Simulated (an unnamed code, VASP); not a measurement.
# Cross-check of CaF2 (Fluorite) between VASP and the unnamed code

Wanted: the spread between two codes on one cell, functional and k mesh. The cell is taken from a series of VASP runs on this material, whose earlier steps may have relaxed, scaled or displaced it; both programs get it as it stands.

Program: the unnamed code. Level of theory: plane waves, with VASP 6.6.1 beside it; zone-centre phonons at PBE and relaxation of cell and atoms at PBEsol with D3(BJ). Results are calculated unless marked as measured.

## 1. Set-up

Symmetry: Fm-3m, No. 225, cubic system. The conventional cell has a = 5.514 Å, b = 5.514 Å, c = 5.514 Å, α = 90.00°, β = 90.00°, γ = 90.00°. Ca has 8 F at 2.39 Å nearest. Nearest to F lie 4 Ca at 2.39 Å. Farther neighbours and most contacts between anions are not listed.

## 2. The unnamed code: zone-centre phonons, PBE

The unnamed code runs on its default PAW (the set named soft_2) files.

Second derivatives magnify differences that forces hide, and they need a tight electronic threshold.

Contents of input.yaml:

```yaml
crystal:
  lattice:
    - [0.0, 2.7569535831, 2.7569535831]
    - [2.7569535831, 0.0, 2.7569535831]
    - [2.7569535831, 2.7569535831, 0.0]
  atoms:
    - { symbol: Ca, position: [0.0, 0.0, 0.0] }
    - { symbol: F, position: [0.75, 0.75, 0.75] }
    - { symbol: F, position: [0.25, 0.25, 0.25] }
hamiltonian:
  xc: pbe
  pseudopotentials: { kind: paw }
kpoints:
  mp_grid: { grid: [8, 8, 8] }
scf:
  occupations: { method: fixed }
phonons:
  method: dfpt
  qpoints: [[0, 0, 0]]
  dielectric: true
  rigid_motions: translations
```

Started as:

```console
$ dft run input.yaml --threads 4 --pin off --max-ram 9216MiB --backend cpu --events-out ev --progress --plain --runs-dir out
```

Numbers of over 12 decimals in the logs are rounded to 6 here.

Output:

```text
Engine: dft, x86_64-unknown-linux-gnu
Pseudopotentials: kind: paw
Pseudopotential: Ca, paw, valence charge 10, recommended cutoff 420 eV (normal), Ca.paw
Pseudopotential: F, paw, valence charge 7, recommended cutoff 420 eV (normal), F.paw
Functional definition: PBE
  parameter kappa = 0.804
  parameter beta = 0.066725
  exchange = pbe_x(kappa = kappa, mu = beta*pi^2/3)
  correlation = pbe_c(beta = beta)
Crystal: 3 atoms, lattice volume = 41.910 Å³
Basis set: ecut = 420 eV, 869 PW (Γ), exchange–correlation on 54×54×54 points (8 copies of the dense FFT grid, shifted against one another)
Bands: 16, of which v1, the nominal top of the filled ones, is band 12 counted from 1 (11 counted from 0)
Symmetry: 48 space group operations
k-points: 95 of 512 (irreducible under 4 space group operations, time reversal used)
Non-local potential: Ca, projectors of the file, l = 0: 3, l = 1: 2, l = 2: 2
Non-local potential: F, projectors of the file, l = 0: 2, l = 1: 2, l = 2: 1
PAW form: soft (Blöchl's): semilocal exchange-correlation on the pseudo side does not see the compensation charge
PAW one-centre angular grid: Ca, 110 points (default); XC on 64 Gauss nodes
PAW one-centre angular grid: F, 110 points (default); XC on 64 Gauss nodes
Initial density: superposition of atomic densities (neutral atoms: chi_scale 0, normalization atom), corrected by the library's trained network
Initial wavefunctions: pseudopotential atomic-orbital guess
Functional: x = pbe(κ = 0.804, μ = 0.219515), c = pbe(β = 0.066725)
SCF iter   1: F=—  HF=-3439.810403 eV  |F-HF|=—  |Δ(HF+E_count)|=         —  Δρ=7.09e-4  dr2=1.17e-4  ethr=1.77e-3  ⟨swp⟩=4.5  Hψ=7721  notcnv=0  defer=92
preconditioner: auto → none  [insulator: Δε(μ)=7.133 eV  Ē_g=18.276 eV  n_scr=14 (ndim 8)  ℏωp=26.9 eV  f_vac=0.127  ε∞_Penn≈3.2]
SCF iter   2: F=—  HF=-3439.810710 eV  |F-HF|=—  |Δ(HF+E_count)|=   3.07e-4  Δρ=9.89e-4  dr2=3.07e-4  ethr=4.89e-7  ⟨swp⟩=2.5  Hψ=3729  notcnv=0  defer=185
SCF iter   3: F=—  HF=-3439.810662 eV  |F-HF|=—  |Δ(HF+E_count)|=   4.85e-5  Δρ=3.93e-4  dr2=5.36e-5  ethr=4.89e-7  ⟨swp⟩=2.0  Hψ=2166  notcnv=0  defer=140
SCF iter   4: F=—  HF=-3439.810696 eV  |F-HF|=—  |Δ(HF+E_count)|=   3.41e-5  Δρ=5.48e-5  dr2=5.52e-7  ethr=2.23e-7  ⟨swp⟩=2.0  Hψ=2289  notcnv=0  defer=170
SCF iter   5: F=—  HF=-3439.810700 eV  |F-HF|=—  |Δ(HF+E_count)|=   3.81e-6  Δρ=2.56e-5  dr2=2.09e-7  ethr=2.30e-9  ⟨swp⟩=2.0  Hψ=2613  notcnv=0  defer=1
SCF iter   6: F=—  HF=-3439.810699 eV  |F-HF|=—  |Δ(HF+E_count)|=   2.57e-8  Δρ=1.48e-5  dr2=7.64e-8  ethr=8.72e-10  ⟨swp⟩=1.0  Hψ=1520  notcnv=0  defer=1
SCF iter   7: F=—  HF=-3439.810699 eV  |F-HF|=—  |Δ(HF+E_count)|=   1.71e-8  Δρ=6.42e-6  dr2=1.58e-8  ethr=3.18e-10  ⟨swp⟩=2.3  Hψ=1902  notcnv=0  defer=1
SCF iter   8: F=—  HF=-3439.810699 eV  |F-HF|=—  |Δ(HF+E_count)|=   4.09e-9  Δρ=2.87e-6  dr2=3.25e-9  ethr=6.60e-11  ⟨swp⟩=2.3  Hψ=1977  notcnv=0  defer=1
SCF iter   9: F=—  HF=-3439.810699 eV  |F-HF|=—  |Δ(HF+E_count)|=  9.44e-10  Δρ=9.63e-7  dr2=3.70e-10  ethr=1.35e-11  ⟨swp⟩=2.3  Hψ=2111  notcnv=0  defer=1
SCF iter  10: F=-3439.810699 eV  HF=-3439.810699 eV  |F-HF|=9.09e-13  |Δ(HF+E_count)|=  1.22e-10  Δρ=3.22e-8  dr2=3.40e-13  ethr=1.00e-12  ⟨swp⟩=7.9  Hψ=9565  notcnv=0
SCF 1 converged in 10 iterations: F = -3439.810699 eV  dr2 = 3.40e-13
  greatest PAW one-centre occupation: 0.995 electrons in one spin orbital (limit 2), on the Ca atom at site 0 (counted from 0), in its partial waves of l = 0
DFPT response loops at Γ: preconditioner auto → none (the input reference at scf.mixing.eps_inf says where Resta's filter doesn't serve); β = 0.50; Broyden in place of MSR1
SCF converged after 10 iterations
Free energy (F): -3439.810699 eV
Harris-Foulkes:  -3439.810699 eV  (|F-HF|=9.09e-13)
Internal energy: -3439.810699 eV  (E = F + TS)
E sigma→0 (E₀):  -3439.810699 eV
Fermi energy:    3.057641 eV
--- Per-component energies (eV) ---
  E_band       = -193.361198
  E_kinetic    = 693.014042
  E_local      = -1811.712342  (includes V_loc(G=0)·N_el)
  E_nonlocal   = 209.996038
  E_hartree    = 645.155565
  E_xc         = -298.805531
  E_vxc        = -378.268759  (∫ρ·V_xc dr)
  E_paw        = -1259.448704  (= ΣΔE_a)
  E_vpaw       = -196.705373  (= ΣTr[D̂ρ^β])
  E_aug_tail   = 0.004082  (compensation charges beyond the density's cutoff)
  E_ewald      = -1618.013850
  E_smearing   = -0.000000  (= −TS)
  E_closure    = 0.000000  (closes the sum)
  Σ components = -3439.810699   (vs F -3439.810699, Δ=0.00e0)
--- Band table (eV; the first three rows and the last of 95) ---
  k-point 0: bands = [... 8 lower, 1.0405, 2.8062, 2.8062, 2.8062, 10.1904, 12.1151, 12.1151, 14.0590]
  k-point 1: bands = [... 8 lower, 1.1595, 2.6325, 2.7381, 2.7381, 10.5838, 12.1448, 12.1448, 13.9169]
  k-point 2: bands = [... 8 lower, 1.4393, 2.2671, 2.5628, 2.5628, 11.4822, 12.2162, 12.2162, 13.6894]
  k-point 94: bands = [... 8 lower, 2.0474, 2.0474, 2.7932, 2.9715, 11.4136, 12.6625, 12.8188, 12.8188]
--- Phonons (Γ-DFPT): 2 representative perturbations + reference, on 95 of 512 k-points (Σ response iterations 8) ---
  k mesh reduced under 4 symmetry operations, with k and −k counted as one. Each operation leaves every solved perturbation unchanged. A smaller set is not considered because the run solves the response to a homogeneous field
  ASR residual: 1.029e-4 → 0.000e0 eV/Å²; symmetrization residual: 1.236e-6 eV/Å²
  ASR residual per site (eV/Å²): 1.03e-4 2.49e-5 2.49e-5
  Γ frequencies (cm⁻¹): 0.00 0.00 0.00 227.23 227.23 227.23 304.99 304.99 304.99
  ε∞ (high-frequency dielectric tensor):
        2.263404     0.000000     0.000000
        0.000000     2.263404     0.000000
       -0.000000     0.000000     2.263404
  ε⁰ (static dielectric tensor: ions relaxed, cell fixed):
        8.781826     0.000000    -0.000000
        0.000000     8.781826    -0.000000
       -0.000000    -0.000000     8.781826
  ε⁰ − ε∞ (ionic part):
        6.518422     0.000000    -0.000000
        0.000000     6.518422    -0.000000
       -0.000000    -0.000000     6.518422
  softest optical mode at Γ: 227.23 cm⁻¹; the repairs (sum rule, projections) moved no ω² at Γ by more than (0.93 cm⁻¹)²
  Born effective charges Z* (e; rows j = field, columns β = displacement):
    site 0:
         2.36461    0.00000   -0.00000
         0.00000    2.36461    0.00000
         0.00000   -0.00000    2.36461
    site 1:
        -1.18230   -0.00000    0.00000
        -0.00000   -1.18230   -0.00000
         0.00000    0.00000   -1.18230
    site 2:
        -1.18230   -0.00000    0.00000
        -0.00000   -1.18230   -0.00000
         0.00000    0.00000   -1.18230
  Z* charge neutrality: 5.343e-5 e pre-enforcement
  k-mesh period / interband length: 31.2 Å / 0.86 Å = 36.32 at k = (0.0000, 0.0000, 0.0000), direct gap 7.384 eV — 14 or more, which is no proof of convergence
  optical modes at Γ without the LO–TO term, one row a degenerate level:
      ω (cm⁻¹)  modes    IR ((D/Å)²/amu)
        227.23      3            19.8408
        304.99      3             0.0000
  optical modes at Γ + LO–TO along q̂ = [1.0000, 0.0000, 0.0000]:
      ω (cm⁻¹)  modes    IR ((D/Å)²/amu)
        227.23      2            13.2272
        304.99      3             0.0000
        447.59      1             6.6136
  optical modes at Γ + LO–TO along q̂ = [0.0000, 1.0000, 0.0000]:
      ω (cm⁻¹)  modes    IR ((D/Å)²/amu)
        227.23      2            13.2272
        304.99      3             0.0000
        447.59      1             6.6136
  optical modes at Γ + LO–TO along q̂ = [0.0000, 0.0000, 1.0000]:
      ω (cm⁻¹)  modes    IR ((D/Å)²/amu)
        227.23      2            13.2272
        304.99      3             0.0000
        447.59      1             6.6136
--- Phonons (arbitrary-q DFPT): 1 explicit q-point ---
  q = [0, 0, 0] (of the zone-centre solve; hermiticity 5.89e-7, symmetrization 1.51e-9): -0.00 0.00 0.00 227.23 227.23 227.23 304.99 304.99 304.99
  sum rule: each row above includes the acoustic sum rule's correction from the zone centre's row sums; it moved no ω² by more than (0.84 cm⁻¹)²
```

The job ended after 6.3 s (4 threads of Intel Xeon Platinum 8559C (Emerald Rapids), shared host; peak memory 0.59 GiB).

Reading the cycles: dr2 is the Hartree energy of the density residual (eV), the measure of convergence; HF is the Harris–Foulkes estimate of the energy, which meets the free energy F at convergence.

(Part 1 of 3 ends here.)

[Lines on the potential files, build, host, timing and source positions are cut from VASP's logs without a mark.]

[Logs are printed without paths, hosts, clocks, repeated set-up lines and the standing remarks that a program may print on its own settings, such as how far it seeks lower states.]

[Hosts, paths, dates, database ids (printed as entryN), source tags and the programs' standing remarks are cut or masked in the printed files.]
